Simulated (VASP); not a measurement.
# Sr2CuO3 (Immm) in VASP: single point with PBEsol

Aim: the single point of Sr2CuO3 with PBEsol.

All numbers are computed with VASP 6.6.1; they aren't measurements. Logs are shortened: lines on timing, memory, paths and dates and some standing lists are left out, and cuts for length are marked.

### 1 The cell of the first run

It takes space group Immm (No. 71, orthorhombic). The conventional cell has a = 3.535 Å, b = 3.946 Å, c = 12.565 Å, α = 90.00°, β = 90.00°, γ = 90.00°. Sr (site symmetry mm2) has 7 O at 2.51 to 2.65 Å and 4 Cu at 3.23 Å within 3.3 Å. Cu (site symmetry mmm) has 4 O at 1.93 to 1.97 Å within 2.6 Å. Within 2.8 Å of O (site symmetry mm2) lie 1 Cu at 1.93 Å and 5 Sr at 2.51 to 2.65 Å and 2 O at 2.76 Å. O (site symmetry mmm) has 2 Cu at 1.97 Å and 4 Sr at 2.55 Å within 2.6 Å.

### 2 Single point, PBEsol (14.61 Å³/atom)

The input, INCAR:

```
  PREC = Accurate
  ENCUT = 520
  EDIFF = 1E-7
  ISMEAR = 0
  SIGMA = 0.1
  LREAL = False
  LASPH = True
  NELM = 100
  ALGO = Normal
  ISIF = 2
  LWAVE = False
  LCHARG = False
  GGA = PS
  NBANDS = 34
```

The input, KPOINTS:

```
Automatic mesh
0
Gamma
  14 14 14
```

The input, POSCAR:

```
Sr2CuO3
1.0
   -1.7677088227      1.9729730583      6.2823059690
    1.7677088227     -1.9729730583      6.2823059690
    1.7677088227      1.9729730583     -6.2823059690
Sr Cu O
2 1 3
Direct
    0.1464567543      0.6464567543      0.5000000000
    0.8535432457      0.3535432457      0.5000000000
    0.5000000000      0.0000000000      0.5000000000
    0.3459988054      0.8459988054      0.5000000000
    0.6540011946      0.1540011946      0.5000000000
    0.0000000000      0.0000000000      0.0000000000
```

Potentials or basis: VASP PAW PBE potentials, release 64 (Sr_sv, Cu, O).

Started as:

```bash
$ cat potpaw_PBE.64/Sr_sv/POTCAR potpaw_PBE.64/Cu/POTCAR potpaw_PBE.64/O/POTCAR > POTCAR
$ mpirun -np 1 vasp_std > vasp.out
```

OUTCAR:

```text
PREC = Accurate
   ENCUT = 520
   EDIFF = 1E-7
   ISMEAR = 0
   LREAL = False
   LASPH = True
   NELM = 100
   ISIF = 2
   GGA = PS

 ion  position               nearest neighbor table
   1  0.146  0.646  0.500-   4 2.51   6 2.55   6 2.55   5 2.65   5 2.65   5 2.65   5 2.65   3 3.23
                             3 3.23   3 3.23   3 3.23   2 3.68   2 3.71   2 3.71   2 3.71   2 3.71
   2  0.854  0.354  0.500-   5 2.51   6 2.55   6 2.55   4 2.65   4 2.65   4 2.65   4 2.65   3 3.23
                             3 3.23   3 3.23   3 3.23   1 3.68   1 3.71   1 3.71   1 3.71   1 3.71
   3  0.500  0.000  0.500-   4 1.93   5 1.93   6 1.97   6 1.97   1 3.23   2 3.23   2 3.23   2 3.23
                             1 3.23   1 3.23   2 3.23   1 3.23
   4  0.346  0.846  0.500-   3 1.93   1 2.51   2 2.65   2 2.65   2 2.65   2 2.65
   5  0.654  0.154  0.500-   3 1.93   2 2.51   1 2.65   1 2.65   1 2.65   1 2.65
   6  0.000  0.000  0.000-   3 1.97   3 1.97   2 2.55   1 2.55   2 2.55   1 2.55

  LATTYP: Found a body centered orthorhombic cell.
 ALAT       =     3.5354176454
 B/A-ratio  =     1.1161188047
 C/A-ratio  =     3.5539257871

  Lattice vectors:

 A1 = (  -1.7677088227,   1.9729730583,   6.2823059690)
 A2 = (   1.7677088227,  -1.9729730583,   6.2823059690)
 A3 = (   1.7677088227,   1.9729730583,  -6.2823059690)

Analysis of symmetry for initial positions (statically):
=====================================================================
 Subroutine PRICEL returns:
 Original cell was already a primitive cell.

 Routine SETGRP: Setting up the symmetry group for a
 body centered orthorhombic supercell.

 Subroutine GETGRP returns: Found  8 space group operations
 (whereof  8 operations were pure point group operations)
 out of a pool of  8 trial point group operations.

The static configuration has the point symmetry D_2h.

Analysis of symmetry for dynamics (positions and initial velocities):
=====================================================================
 Subroutine PRICEL returns:
 Original cell was already a primitive cell.

 Routine SETGRP: Setting up the symmetry group for a
 body centered orthorhombic supercell.

 Subroutine GETGRP returns: Found  8 space group operations
 (whereof  8 operations were pure point group operations)
 out of a pool of  8 trial point group operations.

The dynamic configuration has the point symmetry D_2h.

 Subroutine INISYM returns: Found  8 space group operations
 (whereof  8 operations are pure point group operations),
 and found     1 'primitive' translations

----------------------------------------------------------------------------------------

                                     Primitive cell

  volume of cell :      87.6417

  direct lattice vectors                    reciprocal lattice vectors
    -1.767708823  1.972973058  6.282305969     0.000000000  0.253424647  0.079588610
     1.767708823 -1.972973058  6.282305969     0.282852014  0.000000000  0.079588610
     1.767708823  1.972973058 -6.282305969     0.282852014  0.253424647  0.000000000

  length of vectors
     6.817975173  6.817975173  6.817975173     0.265628309  0.293836023  0.379775346

  position of ions in fractional coordinates (direct lattice)
     0.146456754  0.646456754  0.500000000
     0.853543246  0.353543246  0.500000000
     0.500000000  0.000000000  0.500000000
     0.345998805  0.845998805  0.500000000
     0.654001195  0.154001195  0.500000000
     0.000000000  0.000000000  0.000000000

  ion indices of the primitive-cell ions
   primitive index   ion index
                 1           1
                 2           2
                 3           3
                 4           4
                 5           5
                 6           6

----------------------------------------------------------------------------------------

 KPOINTS: Automatic mesh

Automatic generation of k-mesh.
 Grid dimensions read from file:
 generate k-points for:   14   14   14

 Generating k-lattice:

  Cartesian coordinates                     Fractional coordinates (reciprocal lattice)
     0.000000000  0.018101760  0.005684901     0.071428571  0.000000000  0.000000000
     0.020203715  0.000000000  0.005684901     0.000000000  0.071428571  0.000000000
     0.020203715  0.018101760  0.000000000     0.000000000  0.000000000  0.071428571

  Length of vectors
     0.018973451  0.020988287  0.027126810

  Shift w.r.t. Gamma in fractional coordinates (k-lattice)
     0.000000000  0.000000000  0.000000000

 Subroutine IBZKPT returns following result:
 ===========================================

 Found    428 irreducible k-points:

 Following reciprocal coordinates:
            Coordinates               Weight
  0.000000  0.000000  0.000000      1.000000
  0.071429  0.000000 -0.000000      4.000000
  0.142857  0.000000 -0.000000      4.000000
  0.214286  0.000000 -0.000000      4.000000
  0.285714  0.000000 -0.000000      4.000000
  0.357143  0.000000 -0.000000      4.000000
[... 16 lines left out ...]
  0.000000  0.142857 -0.000000      4.000000
  0.071429  0.142857 -0.000000      8.000000
 [... further k-points ...]
   k-points           NKPTS =    428   k-points in BZ     NKDIM =    428   number of bands    NBANDS=     34
   number of dos      NEDOS =    301   number of ions     NIONS =      6
   total plane-waves  NPLWV = 157464
   dimension x,y,z NGX =    54 NGY =   54 NGZ =   54
   dimension x,y,z NGXF=   108 NGYF=  108 NGZF=  108
   ions per type =               2   1   3
   NGX,Y,Z   is equivalent  to a cutoff of  13.17, 13.17, 13.17 a.u.
   NGXF,Y,Z  is equivalent  to a cutoff of  26.33, 26.33, 26.33 a.u.
 SYSTEM =  unknown system
   PREC   = accura    normal or accurate (medium, high low for compatibility)
   ISTART =      0    job   : 0-new  1-cont  2-samecut
   ICHARG =      2    charge: 1-file 2-atom 10-const
   ISPIN  =      1    spin polarized calculation?
   LNONCOLLINEAR =      F non collinear calculations
   LSORBIT =      F    spin-orbit coupling
   LASPH  =      T    aspherical Exc in radial PAW
   ENCUT  =  520.0 eV  38.22 Ry    6.18 a.u.  12.68 12.68 12.68*2*pi/ulx,y,z
   NELM   =    100;   NELMIN=  2; NELMDL= -5     # of ELM steps
   EDIFF  = 0.1E-06   stopping-criterion for ELM
   LREAL  =      F    real-space projection
   EDIFFG = 0.1E-05   stopping-criterion for IOM
   NSW    =      0    number of steps for IOM
   IBRION =     -1    ionic relax: 0-MD 1-quasi-New 2-CG
   NFREE  =      0    steps in history (QN), initial steepest desc. (CG)
   ISIF   =      2    stress and relaxation
   ISYM   =      2    0-nonsym 1-usesym 2-fastsym
   POTIM  = 0.5000    time-step for ionic-motion
   TEBEG  =    0.0;   TEEND  =   0.0 temperature during run
   PSTRESS=    0.0 pullay stress
   NELECT =      49.0000    total number of electrons
   NUPDOWN=      -1.0000    fix difference up-down
   EMIN   =  10.00;   EMAX   =-10.00  energy-range for DOS
   EFERMI =   0.00;   METHOD = LEGACY
   ISMEAR =     0;   SIGMA  =   0.10  broadening in eV -4-tet -1-fermi 0-gaus
   EFERMI_NEDOS =   21; number of points for ismear=-14 and -15
   IALGO  =     38    algorithm
   IMIX   =      4    mixing-type and parameters
     AMIX     =   0.40;   BMIX     =  1.00
     AMIX_MAG =   1.60;   BMIX_MAG =  1.00
  volume/ion in A,a.u.               =      14.61        98.57
  Fermi-wavevector in a.u.,A,eV,Ry     =   1.348662  2.548602 24.747499  1.818890
  Thomas-Fermi vector in A             =   2.476313
   LORBIT       =      0    0 simple, 1 ext, 2 COOP (PROOUT), +10 PAW based schemes
   GGA     = PS    functional components
   LHFCALC =     F    Hartree Fock is set to
   AEXX    =    0.0000 exact exchange contribution
   IVDW    =     0    specifies the selected vdW correction
   LEPSILON=     F    determine dielectric tensor
   LRPA    =     F    only Hartree local field effects (RPA)
 non-spin polarized calculation
 Gauss-broadening in eV      SIGMA  =   0.10
  energy-cutoff  :      520.00
  volume of cell :       87.64
 maximum number of plane-waves:      2387
 NGX is ok and might be reduce to    54
   NGX = 25   NGY = 25   NGZ = 25

 number of electron      49.0000005 magnetization

 Free energy of the ion-electron system (eV)
  ---------------------------------------------------
  ext. energy  EPLUGINS =         0.00000000
  ---------------------------------------------------
  free energy    TOTEN  =       -36.51484052 eV

  energy without entropy =      -36.51410926  energy(sigma->0) =      -36.51447489

 E-fermi :   3.6908     XC(G=0): -10.7529

 val. band max:        3.5584416218   @ k =  -0.4286   0.4286   0.2143
 cond. band min:       3.7681832481   @ k =   0.1429  -0.1429   0.1429
 fundamental gap:      0.2097416263
 Fermi energy:         3.6908185294

 k-point     1 :       0.0000    0.0000    0.0000
  band No.  band energies     occupation
      1     -30.0705      2.00000
      2     -29.9721      2.00000
      3     -14.7078      2.00000
      4     -13.8004      2.00000
      5     -13.5731      2.00000
      6     -12.1661      2.00000
[... 26 lines left out ...]
     33      10.5668      0.00000
     34      10.6600      0.00000

 k-point     2 :       0.0714    0.0000   -0.0000
  band No.  band energies     occupation
      1     -30.0683      2.00000
      2     -29.9723      2.00000
      3     -14.6990      2.00000
      4     -13.8398      2.00000
      5     -13.6215      2.00000
      6     -12.1242      2.00000
[... 26 lines left out ...]
     33      10.3627      0.00000
     34      10.7296      0.00000

 k-point     3 :       0.1429    0.0000   -0.0000
  band No.  band energies     occupation
      1     -30.0620      2.00000
      2     -29.9728      2.00000
      3     -14.6751      2.00000
      4     -13.9431      2.00000
      5     -13.7393      2.00000
      6     -12.0438      2.00000
[... 26 lines left out ...]
     33      10.3071      0.00000
     34      10.9177      0.00000

 k-point     4 :       0.2143    0.0000   -0.0000
  band No.  band energies     occupation
      1     -30.0523      2.00000
      2     -29.9741      2.00000
      3     -14.6442      2.00000
      4     -14.0785      2.00000
      5     -13.8766      2.00000
      6     -12.0080      2.00000
[... 26 lines left out ...]
     33      10.4392      0.00000
     34      11.1662      0.00000

 k-point     5 :       0.2857    0.0000   -0.0000
  band No.  band energies     occupation
      1     -30.0404      2.00000
      2     -29.9765      2.00000
      3     -14.6184      2.00000
      4     -14.2148      2.00000
      5     -13.9938      2.00000
      6     -12.0130      2.00000
[... 621 lines left out ...]
 k-point    22 :      -0.0714    0.0714    0.0000
  band No.  band energies     occupation
      1     -30.0644      2.00000
      2     -29.9699      2.00000
      3     -14.6916      2.00000
      4     -13.8680      2.00000
      5     -13.6547      2.00000
      6     -12.1308      2.00000
[... 26 lines left out ...]
     33      10.3801      0.00000
     34      10.8131      0.00000

 k-point    23 :       0.0000    0.1429   -0.0000
  band No.  band energies     occupation
      1     -30.0536      2.00000
      2     -29.9650      2.00000
      3     -14.7112      2.00000
      4     -13.8991      2.00000
      5     -13.6868      2.00000
      6     -12.1351      2.00000
[... 26 lines left out ...]
     33      10.7084      0.00000
     34      11.0036      0.00000

 k-point    24 :       0.0714    0.1429   -0.0000
  band No.  band energies     occupation
      1     -30.0507      2.00000
      2     -29.9659      2.00000
      3     -14.7137      2.00000
      4     -13.9165      2.00000
      5     -13.6919      2.00000
      6     -12.1452      2.00000
[... 26 lines left out ...]
     33      10.7246      0.00000
     34      11.0480      0.00000

 [... further k-points ...]

------------------------ aborting loop because EDIFF is reached ----------------------------------------

  FORCE on cell =-STRESS in cart. coord.  units (eV):
  Direction    XX          YY          ZZ          XY          YZ          ZX
  --------------------------------------------------------------------------------------
  -------------------------------------------------------------------------------------
  Total       -1.3234630     -1.2886737     -1.1175045      0.0000000      0.0000000      0.0000000
  in kB      -24.1942084    -23.5582258    -20.4290847      0.0000000      0.0000000      0.0000000
  external PRESSURE =     -22.7271730 kB  Pullay stress =       0.0000000 kB

 VOLUME and BASIS-vectors are now :
 -----------------------------------------------------------------------------
  energy-cutoff  :      520.00
  volume of cell :       87.64
      direct lattice vectors                 reciprocal lattice vectors
    -1.767708823  1.972973058  6.282305969     0.000000000  0.253424647  0.079588610
     1.767708823 -1.972973058  6.282305969     0.282852014  0.000000000  0.079588610
     1.767708823  1.972973058 -6.282305969     0.282852014  0.253424647  0.000000000

 POSITION                                       TOTAL-FORCE (eV/Angst)
 -----------------------------------------------------------------------------------
      1.76771      0.00000      1.84017         0.000000     -0.000000      0.015251
      0.00000      1.97297      4.44213        -0.000000      0.000000     -0.015251
      0.00000      1.97297      0.00000         0.000000      0.000000     -0.000000
      1.76771      0.00000      4.34734        -0.000000     -0.000000     -0.033009
      0.00000      1.97297      1.93497         0.000000      0.000000      0.033009
      0.00000      0.00000      0.00000         0.000000      0.000000      0.000000
 -----------------------------------------------------------------------------------
    total drift:                                0.000000      0.000000     -0.000000

  FREE ENERGIE OF THE ION-ELECTRON SYSTEM (eV)
  ---------------------------------------------------
  free  energy   TOTEN  =       -36.5148405153 eV

  energy  without entropy=      -36.5141092649  energy(sigma->0) =      -36.51447489
```

It took 72 min on 1 thread of Intel Xeon 6975P-C (Granite Rapids), shared host; peak memory 1.3 GiB.

Results:

- Free energy: -36.5148 eV
- Pressure: -2.3 GPa
- Largest force: 0.033 eV/Å
- Band gap on the k mesh: zero (an odd number of electrons rules out a gap without spin polarisation)

Forces on the atoms (eV/Å):
```
Sr   0.000  0.000  0.015
Sr   0.000  0.000 -0.015
Cu   0.000  0.000  0.000
O    0.000  0.000 -0.033
O    0.000  0.000  0.033
O    0.000  0.000  0.000
```

Stress tensor (GPa, compression positive):
```
-2.42  0.00  0.00
 0.00 -2.36  0.00
 0.00  0.00 -2.04
```

Caveat: the PAW data sets were made with another functional, which shifts forces and pressure a little; an odd number of electrons without spin polarisation forces a metal; a magnetic or distorted state may lie lower; semilocal functionals often make such compounds metallic where correlation or magnetic order opens a gap, which also shifts bond lengths.

The gap in the log of VASP goes by the Fermi energy; the results here count the filled bands.